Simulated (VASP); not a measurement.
# Ta2O5 (I4/mmm) in VASP: notebook

The runs below take Ta2O5 through single point, with r2SCAN.

Everything below comes from runs of VASP 6.6.1. Logs are shortened: lines on timing, memory, paths and dates and some standing lists are left out, and cuts for length are marked.

### Step 1. The cell of the first run

Symmetry: I4/mmm, No. 139, tetragonal system. The conventional cell has a = 5.641 Å, b = 5.641 Å, c = 9.551 Å, α = 90.00°, β = 90.00°, γ = 90.00°. Within 2.5 Å of Ta (site symmetry 4mm) lie 5 O at 1.88 to 2.06 Å. Within 2.5 Å of O (site symmetry 4/mmm) lie 2 Ta at 1.88 Å. Within 2.7 Å of O (site symmetry 2/m) lie 2 Ta at 2.06 Å.

### Step 2. Single point, r2SCAN (strain +0.0750 x Voigt [1, 1, 0, 0, 0, 0])

POSCAR

```
Ta2O5
1.0
   -2.8203225849      2.8203225849      4.7757106040
    2.8203225849     -2.8203225849      4.7757106040
    2.8203225849      2.8203225849     -4.7757106040
Ta O
2 5
Direct
    0.1972472310      0.1972472310      0.0000000000
    0.8027527690      0.8027527690      0.0000000000
    0.0000000000      0.0000000000      0.0000000000
    0.5000000000      0.0000000000      0.0000000000
    0.0000000000      0.5000000000      0.0000000000
    0.0000000000      0.0000000000      0.5000000000
    0.5000000000      0.5000000000      0.5000000000
```

INCAR.step1

```
SYSTEM = Ta2O5
PREC = Accurate ; ENCUT = 520
ISMEAR = 0 ; SIGMA = 0.05
LREAL = .False. ; LASPH = .True.
NELM = 60 ; NBANDS = 35
GGA = PE ; ALGO = Normal
EDIFF = 1E-4 ; LWAVE = .True.
LCHARG = .False.
```

INCAR.step2

```
SYSTEM = Ta2O5
PREC = Accurate ; ENCUT = 520
EDIFF = 1E-6 ; ISMEAR = 0
SIGMA = 0.05 ; LREAL = .False.
LASPH = .True. ; NELM = 60
ALGO = Normal ; ISIF = 2
LWAVE = .False. ; LCHARG = .False.
METAGGA = R2SCAN ; LMIXTAU = .True.
NBANDS = 35 ; ISTART = 1
```

KPOINTS

```
regular mesh
0
Gamma
  8 8 8
  0 0 0
```

Potentials or basis: VASP PAW PBE potentials, release 64 (Ta_pv, O).

Started as:

```
cat potpaw_PBE.64/Ta_pv/POTCAR potpaw_PBE.64/O/POTCAR > POTCAR
cp INCAR.step1 INCAR
mpirun -np 1 vasp_std > vasp.out
cp INCAR.step2 INCAR
mpirun -np 1 vasp_std > vasp.out
```

OUTCAR:

```text
SYSTEM = Ta2O5
   PREC = Accurate
   ENCUT = 520
   EDIFF = 1E-6
   ISMEAR = 0
   LREAL = .False.
   LASPH = .True.
   NELM = 60
   ISIF = 2
   METAGGA = R2SCAN
   ISTART = 1

 ion  position               nearest neighbor table
   1  0.197  0.197  0.000-   3 1.88   4 2.06   5 2.06   7 2.06   6 2.06
   2  0.803  0.803  0.000-   3 1.88   4 2.06   5 2.06   6 2.06   7 2.06
   3  0.000  0.000  0.000-   1 1.88   2 1.88
   4  0.500  0.000  0.000-   1 2.06   2 2.06
   5  0.000  0.500  0.000-   1 2.06   2 2.06
   6  0.000  0.000  0.500-   1 2.06   2 2.06
   7  0.500  0.500  0.500-   2 2.06   1 2.06

  LATTYP: Found a body centered tetragonal cell.
 ALAT       =     5.6406451698
 C/A-ratio  =     1.6933206966

  Lattice vectors:

 A1 = (  -2.8203225849,   2.8203225849,   4.7757106040)
 A2 = (   2.8203225849,  -2.8203225849,   4.7757106040)
 A3 = (   2.8203225849,   2.8203225849,  -4.7757106040)

Analysis of symmetry for initial positions (statically):
=====================================================================
 Subroutine PRICEL returns:
 Original cell was already a primitive cell.

 Routine SETGRP: Setting up the symmetry group for a
 body centered tetragonal supercell.

 Subroutine GETGRP returns: Found 16 space group operations
 (whereof 16 operations were pure point group operations)
 out of a pool of 16 trial point group operations.

The static configuration has the point symmetry D_4h.

Analysis of symmetry for dynamics (positions and initial velocities):
=====================================================================
 Subroutine PRICEL returns:
 Original cell was already a primitive cell.

 Routine SETGRP: Setting up the symmetry group for a
 body centered tetragonal supercell.

 Subroutine GETGRP returns: Found 16 space group operations
 (whereof 16 operations were pure point group operations)
 out of a pool of 16 trial point group operations.

The dynamic configuration has the point symmetry D_4h.

 Subroutine INISYM returns: Found 16 space group operations
 (whereof 16 operations are pure point group operations),
 and found     1 'primitive' translations

----------------------------------------------------------------------------------------

                                     Primitive cell

  volume of cell :     151.9482

  direct lattice vectors                    reciprocal lattice vectors
    -2.820322585  2.820322585  4.775710604     0.000000000  0.177284685  0.104696461
     2.820322585 -2.820322585  4.775710604     0.177284685  0.000000000  0.104696461
     2.820322585  2.820322585 -4.775710604     0.177284685  0.177284685  0.000000000

  length of vectors
     6.222206260  6.222206260  6.222206260     0.205891254  0.205891254  0.250718405

  position of ions in fractional coordinates (direct lattice)
     0.197247231  0.197247231  0.000000000
     0.802752769  0.802752769  0.000000000
     0.000000000  0.000000000  0.000000000
     0.500000000  0.000000000  0.000000000
     0.000000000  0.500000000  0.000000000
     0.000000000  0.000000000  0.500000000
     0.500000000  0.500000000  0.500000000

  ion indices of the primitive-cell ions
   primitive index   ion index
                 1           1
                 2           2
                 3           3
                 4           4
                 5           5
                 6           6
                 7           7

----------------------------------------------------------------------------------------

 KPOINTS: regular mesh

Automatic generation of k-mesh.
 Grid dimensions read from file:
 generate k-points for:    8    8    8

 Generating k-lattice:

  Cartesian coordinates                     Fractional coordinates (reciprocal lattice)
     0.000000000  0.022160586  0.013087058     0.125000000  0.000000000  0.000000000
     0.022160586  0.000000000  0.013087058     0.000000000  0.125000000  0.000000000
     0.022160586  0.022160586  0.000000000     0.000000000  0.000000000  0.125000000

  Length of vectors
     0.025736407  0.025736407  0.031339801

  Shift w.r.t. Gamma in fractional coordinates (k-lattice)
     0.000000000  0.000000000  0.000000000

 Subroutine IBZKPT returns following result:
 ===========================================

 Found     59 irreducible k-points:

 Following reciprocal coordinates:
            Coordinates               Weight
  0.000000  0.000000  0.000000      1.000000
  0.125000 -0.000000  0.000000      8.000000
  0.250000 -0.000000  0.000000      8.000000
  0.375000 -0.000000  0.000000      8.000000
  0.500000 -0.000000  0.000000      4.000000
  0.125000  0.125000  0.000000      8.000000
[... 16 lines left out ...]
  0.250000  0.125000  0.125000     16.000000
  0.375000  0.125000  0.125000      8.000000
 [... further k-points ...]
   k-points           NKPTS =     59   k-points in BZ     NKDIM =     59   number of bands    NBANDS=     35
   number of dos      NEDOS =    301   number of ions     NIONS =      7
   total plane-waves  NPLWV = 110592
   dimension x,y,z NGX =    48 NGY =   48 NGZ =   48
   dimension x,y,z NGXF=    96 NGYF=   96 NGZF=   96
   ions per type =               2   5
   NGX,Y,Z   is equivalent  to a cutoff of  12.82, 12.82, 12.82 a.u.
   NGXF,Y,Z  is equivalent  to a cutoff of  25.65, 25.65, 25.65 a.u.
 SYSTEM =  Ta2O5
   PREC   = accura    normal or accurate (medium, high low for compatibility)
   ISTART =      1    job   : 0-new  1-cont  2-samecut
   ICHARG =      0    charge: 1-file 2-atom 10-const
   ISPIN  =      1    spin polarized calculation?
   LNONCOLLINEAR =      F non collinear calculations
   LSORBIT =      F    spin-orbit coupling
   LASPH  =      T    aspherical Exc in radial PAW
   ENCUT  =  520.0 eV  38.22 Ry    6.18 a.u.  11.57 11.57 11.57*2*pi/ulx,y,z
   NELM   =     60;   NELMIN=  2; NELMDL=  0     # of ELM steps
   EDIFF  = 0.1E-05   stopping-criterion for ELM
   LREAL  =      F    real-space projection
   EDIFFG = 0.1E-04   stopping-criterion for IOM
   NSW    =      0    number of steps for IOM
   IBRION =     -1    ionic relax: 0-MD 1-quasi-New 2-CG
   NFREE  =      0    steps in history (QN), initial steepest desc. (CG)
   ISIF   =      2    stress and relaxation
   ISYM   =      2    0-nonsym 1-usesym 2-fastsym
   POTIM  = 0.5000    time-step for ionic-motion
   TEBEG  =    0.0;   TEEND  =   0.0 temperature during run
   PSTRESS=    0.0 pullay stress
   NELECT =      52.0000    total number of electrons
   NUPDOWN=      -1.0000    fix difference up-down
   EMIN   =  10.00;   EMAX   =-10.00  energy-range for DOS
   EFERMI =   0.00;   METHOD = LEGACY
   ISMEAR =     0;   SIGMA  =   0.05  broadening in eV -4-tet -1-fermi 0-gaus
   EFERMI_NEDOS =   21; number of points for ismear=-14 and -15
   IALGO  =     38    algorithm
   IMIX   =      4    mixing-type and parameters
     AMIX     =   0.40;   BMIX     =  1.00
     AMIX_MAG =   1.60;   BMIX_MAG =  1.00
  volume/ion in A,a.u.               =      21.71       146.49
  Fermi-wavevector in a.u.,A,eV,Ry     =   1.145102  2.163929 17.840749  1.311258
  Thomas-Fermi vector in A             =   2.281791
   LORBIT       =      0    0 simple, 1 ext, 2 COOP (PROOUT), +10 PAW based schemes
   METAGGA = R2SCAN    functional components
   LHFCALC =     F    Hartree Fock is set to
   AEXX    =    0.0000 exact exchange contribution
   IVDW    =     0    specifies the selected vdW correction
   LEPSILON=     F    determine dielectric tensor
   LRPA    =     F    only Hartree local field effects (RPA)
 non-spin polarized calculation
 Gauss-broadening in eV      SIGMA  =   0.05
  energy-cutoff  :      520.00
  volume of cell :      151.95
 maximum number of plane-waves:      4145
 NGX is ok and might be reduce to    48
   NGX = 23   NGY = 23   NGZ = 23

 number of electron      52.0000022 magnetization

 Free energy of the ion-electron system (eV)
  ---------------------------------------------------
  ext. energy  EPLUGINS =         0.00000000
  ---------------------------------------------------
  free energy    TOTEN  =      -145.60241215 eV

  energy without entropy =     -145.60241215  energy(sigma->0) =     -145.60241215

 E-fermi :  -1.0041     XC(G=0):  -8.0395

 val. band max:       -1.2307160495   @ k =   0.0000   0.0000   0.0000
 cond. band min:       0.4908154311   @ k =   0.0000   0.0000   0.0000
 fundamental gap:      1.7215314805
 Fermi energy:        -1.0041111116

 k-point     1 :       0.0000    0.0000    0.0000
  band No.  band energies     occupation
      1     -38.4733      2.00000
      2     -38.3628      2.00000
      3     -38.0062      2.00000
      4     -38.0062      2.00000
      5     -37.9583      2.00000
      6     -37.9583      2.00000
[... 27 lines left out ...]
     34       4.4601      0.00000
     35       4.4601      0.00000

 k-point     2 :       0.1250   -0.0000    0.0000
  band No.  band energies     occupation
      1     -38.4731      2.00000
      2     -38.3631      2.00000
      3     -38.0043      2.00000
      4     -38.0043      2.00000
      5     -37.9601      2.00000
      6     -37.9601      2.00000
[... 27 lines left out ...]
     34       4.3247      0.00000
     35       4.4147      0.00000

 k-point     3 :       0.2500   -0.0000    0.0000
  band No.  band energies     occupation
      1     -38.4726      2.00000
      2     -38.3637      2.00000
      3     -37.9992      2.00000
      4     -37.9992      2.00000
      5     -37.9653      2.00000
      6     -37.9653      2.00000
[... 27 lines left out ...]
     34       3.9798      0.00000
     35       4.5798      0.00000

 k-point     4 :       0.3750   -0.0000    0.0000
  band No.  band energies     occupation
      1     -38.4722      2.00000
      2     -38.3644      2.00000
      3     -37.9916      2.00000
      4     -37.9916      2.00000
      5     -37.9730      2.00000
      6     -37.9730      2.00000
[... 27 lines left out ...]
     34       4.1296      0.00000
     35       4.8482      0.00000

 k-point     5 :       0.5000   -0.0000    0.0000
  band No.  band energies     occupation
      1     -38.4720      2.00000
      2     -38.3647      2.00000
      3     -37.9843      2.00000
      4     -37.9842      2.00000
      5     -37.9803      2.00000
      6     -37.9803      2.00000
[... 638 lines left out ...]
 k-point    22 :       0.1250    0.1250    0.1250
  band No.  band energies     occupation
      1     -38.4724      2.00000
      2     -38.3640      2.00000
      3     -38.0078      2.00000
      4     -37.9850      2.00000
      5     -37.9796      2.00000
      6     -37.9568      2.00000
[... 27 lines left out ...]
     34       4.3100      0.00000
     35       4.7018      0.00000

 k-point    23 :       0.2500    0.1250    0.1250
  band No.  band energies     occupation
      1     -38.4720      2.00000
      2     -38.3644      2.00000
      3     -38.0068      2.00000
      4     -37.9944      2.00000
      5     -37.9702      2.00000
      6     -37.9578      2.00000
[... 27 lines left out ...]
     34       4.1620      0.00000
     35       4.4201      0.00000

 k-point    24 :       0.3750    0.1250    0.1250
  band No.  band energies     occupation
      1     -38.4719      2.00000
      2     -38.3645      2.00000
      3     -38.0021      2.00000
      4     -38.0021      2.00000
      5     -37.9626      2.00000
      6     -37.9625      2.00000
[... 27 lines left out ...]
     34       4.0350      0.00000
     35       4.9837      0.00000

 [... further k-points ...]

------------------------ aborting loop because EDIFF is reached ----------------------------------------

  FORCE on cell =-STRESS in cart. coord.  units (eV):
  Direction    XX          YY          ZZ          XY          YZ          ZX
  --------------------------------------------------------------------------------------
  -------------------------------------------------------------------------------------
  Total      -24.0309707    -24.0309707     -4.6170199      0.0000000      0.0000000      0.0000000
  in kB     -253.3881684   -253.3881684    -48.6829361      0.0000000      0.0000000      0.0000000
  external PRESSURE =    -185.1530909 kB  Pullay stress =       0.0000000 kB

 VOLUME and BASIS-vectors are now :
 -----------------------------------------------------------------------------
  energy-cutoff  :      520.00
  volume of cell :      151.95
      direct lattice vectors                 reciprocal lattice vectors
    -2.820322585  2.820322585  4.775710604     0.000000000  0.177284685  0.104696461
     2.820322585 -2.820322585  4.775710604     0.177284685  0.000000000  0.104696461
     2.820322585  2.820322585 -4.775710604     0.177284685  0.177284685  0.000000000

 POSITION                                       TOTAL-FORCE (eV/Angst)
 -----------------------------------------------------------------------------------
      0.00000      0.00000      1.88399         0.000000      0.000000      2.677772
      0.00000      0.00000      7.66743        -0.000000     -0.000000     -2.677772
      0.00000      0.00000      0.00000         0.000000      0.000000     -0.000000
     -1.41016      1.41016      2.38786         0.000000      0.000000     -0.000000
      1.41016     -1.41016      2.38786         0.000000      0.000000     -0.000000
      1.41016      1.41016     -2.38786         0.000000      0.000000     -0.000000
      1.41016      1.41016      2.38786         0.000000      0.000000     -0.000000
 -----------------------------------------------------------------------------------
    total drift:                                0.000000      0.000000     -0.000000

  FREE ENERGIE OF THE ION-ELECTRON SYSTEM (eV)
  ---------------------------------------------------
  free  energy   TOTEN  =      -145.6024121495 eV

  energy  without entropy=     -145.6024121495  energy(sigma->0) =     -145.60241215
```

Wall time 38 min (1 thread of Oxide Virtual Turin-like, shared host); peak memory 0.48 GiB.

Results:

```
Free energy            : -145.6024 eV
Pressure               : -18.5 GPa
Largest force          : 2.678 eV/Å
Band gap on the k mesh : 1.72 eV
```

Forces on the atoms (eV/Å):
```
Ta   0.000  0.000  2.678
Ta   0.000  0.000 -2.678
O    0.000  0.000  0.000
O    0.000  0.000  0.000
O    0.000  0.000  0.000
O    0.000  0.000  0.000
O    0.000  0.000  0.000
```

Levels at points of the mesh, in eV from the valence-band top:
```tsv
k point	band 22	band 23	band 24	band 25	band 26	band 27	band 28	band 29	band 30	band 31
(0.00, 0.00, 0.00)	-1.77	-1.16	-0.95	-0.95	0.00	1.72	1.75	1.75	2.71	4.25
(0.50, 0.00, 0.00)	-2.27	-2.18	-1.70	-0.64	-0.63	2.66	3.08	3.61	3.61	4.22
(0.50, 0.50, 0.00)	-2.09	-1.91	-1.82	-1.70	-1.68	1.82	3.60	3.67	3.97	4.04
(0.50, 0.50, 0.50)	-2.09	-1.22	-0.98	-0.98	0.00	1.82	3.56	3.56	4.19	4.19
```

Caveat: the cell differs from its parent crystal (strain +0.0750 x Voigt [1, 1, 0, 0, 0, 0]); the stress differs along the axes, from -25 to -5 GPa; the PAW data sets were made with another functional, which shifts forces and pressure a little; spin-orbit coupling is left out, which moves the levels of the heavy elements. A k mesh can miss the band edges.

### Step 3. Single point, r2SCAN (strain +0.0875 x Voigt [1, 1, 0, 0, 0, 0])

POSCAR, as its differences from that of step 2:

```diff
@@ -2,5 +2,5 @@
 1.0
-   -2.8203225849      2.8203225849      4.7757106040
-    2.8203225849     -2.8203225849      4.7757106040
-    2.8203225849      2.8203225849     -4.7757106040
+   -2.8531170335      2.8531170335      4.7757106040
+    2.8531170335     -2.8531170335      4.7757106040
+    2.8531170335      2.8531170335     -4.7757106040
 Ta O
```

INCAR.step1

```
PREC = Accurate
ENCUT = 520
ISMEAR = 0
SIGMA = 0.05
LREAL = False
LASPH = True
NELM = 80
NBANDS = 35
GGA = PE
ALGO = Normal
EDIFF = 1E-4
LWAVE = True
LCHARG = False
```

INCAR.step2

```
PREC = Accurate
ENCUT = 520
EDIFF = 1E-6
ISMEAR = 0
SIGMA = 0.05
LREAL = False
LASPH = True
NELM = 80
ALGO = Normal
ISIF = 2
LWAVE = False
LCHARG = False
METAGGA = R2SCAN
LMIXTAU = True
NBANDS = 35
ISTART = 1
```

KPOINTS

```
Automatic mesh
0
Gamma
  8 8 8
```

Potentials or basis: VASP PAW PBE potentials, release 64 (Ta_pv, O).

Started as:

```
cat potpaw_PBE.64/Ta_pv/POTCAR potpaw_PBE.64/O/POTCAR > POTCAR
cp INCAR.step1 INCAR
mpirun -np 1 vasp_std > vasp.out
cp INCAR.step2 INCAR
mpirun -np 1 vasp_std > vasp.out
```

Run time: 37 min. Hardware: 1 thread of Oxide Virtual Turin-like, shared host; peak memory 0.5 GiB.

The run converged. Its results:

| Property | Result |
| --- | --- |
| Free energy | -145.0147 eV |
| Pressure | -20.3 GPa |
| Largest force | 2.893 eV/Å |
| Band gap on the k mesh | 1.65 eV |

Forces on the atoms (eV/Å):
```
Ta   0.000  0.000  2.893
Ta   0.000  0.000 -2.893
O    0.000  0.000  0.000
O    0.000  0.000  0.000
O    0.000  0.000  0.000
O    0.000  0.000  0.000
O    0.000  0.000  0.000
```

Stress tensor (GPa, compression positive):
```
-27.81   0.00   0.00
  0.00 -27.81   0.00
  0.00   0.00  -5.35
```

Levels at points of the mesh, in eV from the valence-band top:
```tsv
k point	band 24	band 25	band 26	band 27	band 28	band 29
(0.00, 0.00, 0.00)	-0.91	-0.91	0.00	1.65	1.65	1.65
(0.50, 0.00, 0.00)	-1.64	-0.61	-0.60	2.53	2.93	3.45
(0.50, 0.50, 0.00)	-1.76	-1.63	-1.60	1.72	3.47	3.56
(0.50, 0.50, 0.50)	-0.94	-0.94	0.00	1.75	3.46	3.46
```

Caveat: the cell differs from its parent crystal (strain +0.0875 x Voigt [1, 1, 0, 0, 0, 0]); the stress differs along the axes, from -28 to -5 GPa; the PAW data sets were made with another functional, which shifts forces and pressure a little; spin-orbit coupling is left out, which moves the levels of the heavy elements. A k mesh can miss the band edges.
